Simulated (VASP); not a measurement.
# MgAu (Pm-3m) in VASP: a series of runs

The runs below take MgAu through relaxation of cell and atoms, with PBEsol.

Everything below comes from runs of VASP 6.6.1. Logs are shortened: lines on timing, memory, paths and dates and some standing lists are left out, and cuts for length are marked.

### Step 1. The cell of the first run

Symmetry: Pm-3m, No. 221, cubic system. The conventional cell has a = 3.259 Å, b = 3.259 Å, c = 3.259 Å, α = 90.00°, β = 90.00°, γ = 90.00°. Within 3.7 Å of Mg (site symmetry m-3m) lie 8 Au at 2.82 Å and 6 Mg at 3.26 Å. Within 3.7 Å of Au (site symmetry m-3m) lie 8 Mg at 2.82 Å and 6 Au at 3.26 Å.

### Step 2. Relaxation of cell and atoms, PBEsol

File INCAR:

```
PREC     = Accurate       # precision mode
ENCUT    = 600            # plane-wave cutoff, eV
EDIFF    = 1E-7           # SCF threshold, eV
ISMEAR   = -1             # smearing method
SIGMA    = 0.1            # smearing width, eV
LREAL    = False          # projectors in reciprocal space
LASPH    = True           # aspherical terms in the spheres
NELM     = 60             # most SCF steps
ALGO     = Normal         # electronic algorithm
ISIF     = 3              # what is computed and relaxed
LWAVE    = False          # write WAVECAR
LCHARG   = False          # write CHGCAR
GGA      = PS             # functional
IBRION   = 2              # ionic algorithm
NSW      = 100            # ionic steps
EDIFFG   = -0.002         # ionic threshold
```

File KPOINTS:

```
regular mesh
0
Gamma
  14 14 14
```

File POSCAR:

```
MgAu
1.0
    3.2590000000      0.0000000000      0.0000000000
    0.0000000000      3.2590000000      0.0000000000
    0.0000000000      0.0000000000      3.2590000000
Mg Au
1 1
Direct
    0.5000000000      0.5000000000      0.5000000000
    0.0000000000      0.0000000000      0.0000000000
```

Potentials or basis: VASP PAW PBE potentials, release 64 (Mg, Au).

Command:

```bash
> cat potpaw_PBE.64/Mg/POTCAR potpaw_PBE.64/Au/POTCAR > POTCAR
> mpirun -np 1 vasp_std > vasp.out
```

OUTCAR:

```text
PREC = Accurate
   ENCUT = 600
   EDIFF = 1E-7
   ISMEAR = -1
   LREAL = False
   LASPH = True
   NELM = 60
   ISIF = 3
   GGA = PS
   IBRION = 2
   NSW = 100
   EDIFFG = -0.002

 ion  position               nearest neighbor table
   1  0.500  0.500  0.500-   2 2.82   2 2.82   2 2.82   2 2.82   2 2.82   2 2.82   2 2.82   2 2.82

   2  0.000  0.000  0.000-   1 2.82   1 2.82   1 2.82   1 2.82   1 2.82   1 2.82   1 2.82   1 2.82

  LATTYP: Found a simple cubic cell.
 ALAT       =     3.2590000000

  Lattice vectors:

 A1 = (   3.2590000000,   0.0000000000,   0.0000000000)
 A2 = (   0.0000000000,   3.2590000000,   0.0000000000)
 A3 = (   0.0000000000,   0.0000000000,   3.2590000000)

Analysis of symmetry for initial positions (statically):
=====================================================================
 Subroutine PRICEL returns:
 Original cell was already a primitive cell.

 Routine SETGRP: Setting up the symmetry group for a
 simple cubic supercell.

 Subroutine GETGRP returns: Found 48 space group operations
 (whereof 48 operations were pure point group operations)
 out of a pool of 48 trial point group operations.

The static configuration has the point symmetry O_h .

Analysis of symmetry for dynamics (positions and initial velocities):
=====================================================================
 Subroutine PRICEL returns:
 Original cell was already a primitive cell.

 Routine SETGRP: Setting up the symmetry group for a
 simple cubic supercell.

 Subroutine GETGRP returns: Found 48 space group operations
 (whereof 48 operations were pure point group operations)
 out of a pool of 48 trial point group operations.

The dynamic configuration has the point symmetry O_h .

 Subroutine INISYM returns: Found 48 space group operations
 (whereof 48 operations are pure point group operations),
 and found     1 'primitive' translations

----------------------------------------------------------------------------------------

                                     Primitive cell

  volume of cell :      34.6141

  direct lattice vectors                    reciprocal lattice vectors
     3.259000000  0.000000000  0.000000000     0.306842590  0.000000000  0.000000000
     0.000000000  3.259000000  0.000000000     0.000000000  0.306842590  0.000000000
     0.000000000  0.000000000  3.259000000     0.000000000  0.000000000  0.306842590

  length of vectors
     3.259000000  3.259000000  3.259000000     0.306842590  0.306842590  0.306842590

  position of ions in fractional coordinates (direct lattice)
[... 99 lines left out ...]
     AMIX_MAG =   1.60;   BMIX_MAG =  1.00
  volume/ion in A,a.u.               =      17.31       116.79
  Fermi-wavevector in a.u.,A,eV,Ry     =   1.181150  2.232049 18.981685  1.395114
  Thomas-Fermi vector in A             =   2.317429
   LORBIT       =      0    0 simple, 1 ext, 2 COOP (PROOUT), +10 PAW based schemes
   GGA     = PS    functional components
   LHFCALC =     F    Hartree Fock is set to
   AEXX    =    0.0000 exact exchange contribution
   IVDW    =     0    specifies the selected vdW correction
   LEPSILON=     F    determine dielectric tensor
   LRPA    =     F    only Hartree local field effects (RPA)
 conjugate gradient relaxation of ions
 non-spin polarized calculation
  energy-cutoff  :      600.00
  volume of cell :       34.61
 maximum number of plane-waves:      1189
 NGX is ok and might be reduce to    28
   NGX = 13   NGY = 13   NGZ = 13

--------------------------------------- Ionic step        1  -------------------------------------------

 number of electron      12.9999998 magnetization

 Free energy of the ion-electron system (eV)
  ---------------------------------------------------
  ext. energy  EPLUGINS =         0.00000000
  ---------------------------------------------------
  free energy    TOTEN  =        -6.86886777 eV

  energy without entropy =       -6.85173382  energy(sigma->0) =       -6.86030079

------------------------ aborting loop because EDIFF is reached ----------------------------------------

  FORCE on cell =-STRESS in cart. coord.  units (eV):
  Direction    XX          YY          ZZ          XY          YZ          ZX
  --------------------------------------------------------------------------------------
  -------------------------------------------------------------------------------------
  Total       -0.0512129     -0.0512129     -0.0512129     -0.0000000      0.0000000     -0.0000000
  in kB       -2.3704822     -2.3704822     -2.3704822     -0.0000000      0.0000000     -0.0000000
  external PRESSURE =      -2.3704822 kB  Pullay stress =       0.0000000 kB
[... 59 lines left out ...]
--------------------------------------- Ionic step        3  -------------------------------------------

 number of electron      12.9999998 magnetization

 Free energy of the ion-electron system (eV)
  ---------------------------------------------------
  ext. energy  EPLUGINS =         0.00000000
  ---------------------------------------------------
  free energy    TOTEN  =        -6.86893401 eV

  energy without entropy =       -6.85182518  energy(sigma->0) =       -6.86037960

 E-fermi :   6.7496     XC(G=0): -11.1346

 val. band max:        6.7066478365   @ k =   0.5000   0.5000   0.2857
 cond. band min:       6.7753617152   @ k =   0.3571   0.3571   0.0000
 fundamental gap:      0.0687138787
 Fermi energy:         6.7496397544

 k-point     1 :       0.0000    0.0000    0.0000
  band No.  band energies     occupation
      1      -2.4075      2.00000
      2       0.9451      2.00000
      3       0.9451      2.00000
      4       2.7290      2.00000
      5       2.7290      2.00000
      6       2.7290      2.00000
      7      12.1876      0.00000
      8      12.1876      0.00000
      9      12.1876      0.00000
     10      15.7023      0.00000
[... 287 lines left out ...]
 k-point    24 :       0.3571    0.2143    0.0000
  band No.  band energies     occupation
      1      -0.0847      2.00000
      2       1.2198      2.00000
      3       1.6775      2.00000
      4       2.1858      2.00000
      5       2.4851      2.00000
      6       2.5166      2.00000
      7       6.4284      1.92260
      8      10.5213      0.00000
      9      14.1854      0.00000
     10      15.5233      0.00000

 [... further k-points ...]

------------------------ aborting loop because EDIFF is reached ----------------------------------------

  FORCE on cell =-STRESS in cart. coord.  units (eV):
  Direction    XX          YY          ZZ          XY          YZ          ZX
  --------------------------------------------------------------------------------------
  -------------------------------------------------------------------------------------
  Total        0.0018284      0.0018284      0.0018284      0.0000000      0.0000000     -0.0000000
  in kB        0.0848508      0.0848508      0.0848508      0.0000000      0.0000000     -0.0000000
  external PRESSURE =       0.0848508 kB  Pullay stress =       0.0000000 kB
[... 17 lines left out ...]
  FREE ENERGIE OF THE ION-ELECTRON SYSTEM (eV)
  ---------------------------------------------------
  free  energy   TOTEN  =        -6.8689340127 eV

  energy  without entropy=       -6.8518251816  energy(sigma->0) =       -6.86037960

 reached required accuracy - stopping structural energy minimisation
```

CONTCAR:

```text
MgAu
   1.00000000000000
     3.2562101037908455    0.0000000000000000   -0.0000000000000000
    -0.0000000000000000    3.2562101037908455   -0.0000000000000000
     0.0000000000000000    0.0000000000000000    3.2562101037908455
  Mg              Au
     1     1
Direct
     0.5000000000000000    0.5000000000000000    0.5000000000000000
     0.0000000000000000    0.0000000000000000    0.0000000000000000

  0.00000000E+00  0.00000000E+00  0.00000000E+00
  0.00000000E+00  0.00000000E+00  0.00000000E+00
```

It took 42 s on 1 thread of Intel Xeon Platinum 8488C (Sapphire Rapids), shared host; peak memory 0.21 GiB.

Results:

```yaml
Free_energy: -6.8689 eV
Relaxed_volume: 17.26 Å³/atom
Relaxed_cell: a = 3.256 Å, b = 3.256 Å, c = 3.256 Å, α = 90.00°, β = 90.00°, γ = 90.00°
Space_group_after_relaxing_to_0.1_Å: Pm-3m (No. 221)
Energy_gained_by_relaxing: 0.0 meV/atom
Ionic_steps: 3
Pressure_after_relaxing: 0.0 GPa
Band_gap_on_the_k_mesh: zero (an odd number of electrons rules out a gap without spin polarisation)
```

Final structure:
```xyz
2
Lattice="3.2562 0.0000 0.0000 0.0000 3.2562 0.0000 0.0000 0.0000 3.2562" Properties=species:S:1:pos:R:3 pbc="T T T"
Mg    1.6281    1.6281    1.6281
Au    0.0000    0.0000    0.0000
```

Levels at points of the mesh, in eV from the Fermi level:
```tsv
k point	band 2	band 3	band 4	band 5	band 6	band 7	band 8	band 9	band 10
(0.00, 0.00, 0.00)	-5.80	-5.80	-4.02	-4.02	-4.02	5.44	5.44	5.44	8.95
(0.50, 0.00, 0.00)	-5.52	-4.72	-4.72	-4.27	-3.93	-2.53	7.50	8.57	8.57
(0.50, 0.50, 0.00)	-5.66	-4.61	-4.61	-3.29	-1.33	-1.33	-0.58	4.04	11.55
(0.50, 0.50, 0.50)	-5.90	-5.90	-3.24	-3.24	1.98	1.98	1.98	2.57	4.90
```

Caveat: the PAW data sets were made with another functional, which shifts forces and pressure a little; spin-orbit coupling is left out, which moves the levels of the heavy elements.

### Step 3. Relaxation of cell and atoms, PBEsol

File INCAR:

```
SYSTEM = MgAu
PREC = Accurate ; ENCUT = 600
EDIFF = 1E-6 ; ISMEAR = -1
SIGMA = 0.1 ; LREAL = .FALSE.
LASPH = .TRUE. ; NELM = 80
ALGO = Normal ; ISIF = 3
LWAVE = .FALSE. ; LCHARG = .FALSE.
GGA = PS ; IBRION = 2
NSW = 100 ; EDIFFG = -0.002
```

File KPOINTS:

```
Automatic mesh
0
G
  14 14 14
  0 0 0
```

POSCAR is that of step 2.

Potentials or basis: VASP PAW PBE potentials, release 64 (Mg, Au).

Command:

```bash
> cat potpaw_PBE.64/Mg/POTCAR potpaw_PBE.64/Au/POTCAR > POTCAR
> mpirun -np 1 vasp_std > vasp.out
```

OUTCAR:

```text
SYSTEM = MgAu
   PREC = Accurate
   ENCUT = 600
   EDIFF = 1E-6
   ISMEAR = -1
   LREAL = .FALSE.
   LASPH = .TRUE.
   NELM = 80
   ISIF = 3
   GGA = PS
   IBRION = 2
   NSW = 100
   EDIFFG = -0.002

 ion  position               nearest neighbor table
   1  0.500  0.500  0.500-   2 2.82   2 2.82   2 2.82   2 2.82   2 2.82   2 2.82   2 2.82   2 2.82

   2  0.000  0.000  0.000-   1 2.82   1 2.82   1 2.82   1 2.82   1 2.82   1 2.82   1 2.82   1 2.82

  LATTYP: Found a simple cubic cell.
 ALAT       =     3.2590000000

  Lattice vectors:

 A1 = (   3.2590000000,   0.0000000000,   0.0000000000)
 A2 = (   0.0000000000,   3.2590000000,   0.0000000000)
 A3 = (   0.0000000000,   0.0000000000,   3.2590000000)

Analysis of symmetry for initial positions (statically):
=====================================================================
 Subroutine PRICEL returns:
 Original cell was already a primitive cell.

 Routine SETGRP: Setting up the symmetry group for a
 simple cubic supercell.

 Subroutine GETGRP returns: Found 48 space group operations
 (whereof 48 operations were pure point group operations)
 out of a pool of 48 trial point group operations.

The static configuration has the point symmetry O_h .

Analysis of symmetry for dynamics (positions and initial velocities):
=====================================================================
 Subroutine PRICEL returns:
 Original cell was already a primitive cell.

 Routine SETGRP: Setting up the symmetry group for a
 simple cubic supercell.

 Subroutine GETGRP returns: Found 48 space group operations
 (whereof 48 operations were pure point group operations)
 out of a pool of 48 trial point group operations.

The dynamic configuration has the point symmetry O_h .

 Subroutine INISYM returns: Found 48 space group operations
 (whereof 48 operations are pure point group operations),
 and found     1 'primitive' translations

[... 132 lines left out ...]

--------------------------------------- Ionic step        1  -------------------------------------------

 number of electron      12.9999998 magnetization

 Free energy of the ion-electron system (eV)
  ---------------------------------------------------
  ext. energy  EPLUGINS =         0.00000000
  ---------------------------------------------------
  free energy    TOTEN  =        -6.86886793 eV

  energy without entropy =       -6.85173392  energy(sigma->0) =       -6.86030093

------------------------ aborting loop because EDIFF is reached ----------------------------------------

  FORCE on cell =-STRESS in cart. coord.  units (eV):
  Direction    XX          YY          ZZ          XY          YZ          ZX
  --------------------------------------------------------------------------------------
  -------------------------------------------------------------------------------------
  Total       -0.0509372     -0.0509372     -0.0509372      0.0000000     -0.0000000      0.0000000
  in kB       -2.3577241     -2.3577241     -2.3577241      0.0000000     -0.0000000      0.0000000
  external PRESSURE =      -2.3577241 kB  Pullay stress =       0.0000000 kB
[... 59 lines left out ...]
--------------------------------------- Ionic step        3  -------------------------------------------

 number of electron      12.9999998 magnetization

 Free energy of the ion-electron system (eV)
  ---------------------------------------------------
  ext. energy  EPLUGINS =         0.00000000
  ---------------------------------------------------
  free energy    TOTEN  =        -6.86893401 eV

  energy without entropy =       -6.85182529  energy(sigma->0) =       -6.86037965

 E-fermi :   6.7498     XC(G=0): -11.1347

 val. band max:        6.7067988757   @ k =   0.5000   0.5000   0.2857
 cond. band min:       6.7754889020   @ k =   0.3571   0.3571   0.0000
 fundamental gap:      0.0686900263
 Fermi energy:         6.7497739947

 k-point     1 :       0.0000    0.0000    0.0000
  band No.  band energies     occupation
      1      -2.4075      2.00000
      2       0.9452      2.00000
      3       0.9452      2.00000
      4       2.7291      2.00000
      5       2.7291      2.00000
      6       2.7291      2.00000
      7      12.1877      0.00000
      8      12.1877      0.00000
      9      12.1877      0.00000
     10      15.7024      0.00000
[... 287 lines left out ...]
 k-point    24 :       0.3571    0.2143    0.0000
  band No.  band energies     occupation
      1      -0.0847      2.00000
      2       1.2199      2.00000
      3       1.6776      2.00000
      4       2.1859      2.00000
      5       2.4852      2.00000
      6       2.5167      2.00000
      7       6.4285      1.92259
      8      10.5215      0.00000
      9      14.1856      0.00000
     10      15.5235      0.00000

 [... further k-points ...]

------------------------ aborting loop because EDIFF is reached ----------------------------------------

  FORCE on cell =-STRESS in cart. coord.  units (eV):
  Direction    XX          YY          ZZ          XY          YZ          ZX
  --------------------------------------------------------------------------------------
  -------------------------------------------------------------------------------------
  Total        0.0020436      0.0020436      0.0020436      0.0000000      0.0000000      0.0000000
  in kB        0.0948344      0.0948344      0.0948344      0.0000000      0.0000000      0.0000000
  external PRESSURE =       0.0948344 kB  Pullay stress =       0.0000000 kB
[... 17 lines left out ...]
  FREE ENERGIE OF THE ION-ELECTRON SYSTEM (eV)
  ---------------------------------------------------
  free  energy   TOTEN  =        -6.8689340090 eV

  energy  without entropy=       -6.8518252930  energy(sigma->0) =       -6.86037965

 reached required accuracy - stopping structural energy minimisation
```

Run time: 36 s. Hardware: 1 thread of Intel Xeon Platinum 8488C (Sapphire Rapids), shared host; peak memory 0.21 GiB.

Results:

```
Free energy                           : -6.8689 eV
Relaxed volume                        : 17.26 Å³/atom
Relaxed cell                          : a = 3.256 Å, b = 3.256 Å, c = 3.256 Å, α = 90.00°, β = 90.00°, γ = 90.00°
Space group after relaxing (to 0.1 Å) : Pm-3m (No. 221)
Energy gained by relaxing             : 0.0 meV/atom
Ionic steps                           : 3
Pressure after relaxing               : 0.0 GPa
Band gap on the k mesh                : zero (an odd number of electrons rules out a gap without spin polarisation)
```

Final structure:
```
CELL_PARAMETERS angstrom
3.25620 0.00000 0.00000
0.00000 3.25620 0.00000
0.00000 0.00000 3.25620
ATOMIC_POSITIONS crystal
Mg 0.50000 0.50000 0.50000
Au 0.00000 0.00000 0.00000
```

Caveat: the PAW data sets were made with another functional, which shifts forces and pressure a little; spin-orbit coupling is left out, which moves the levels of the heavy elements.
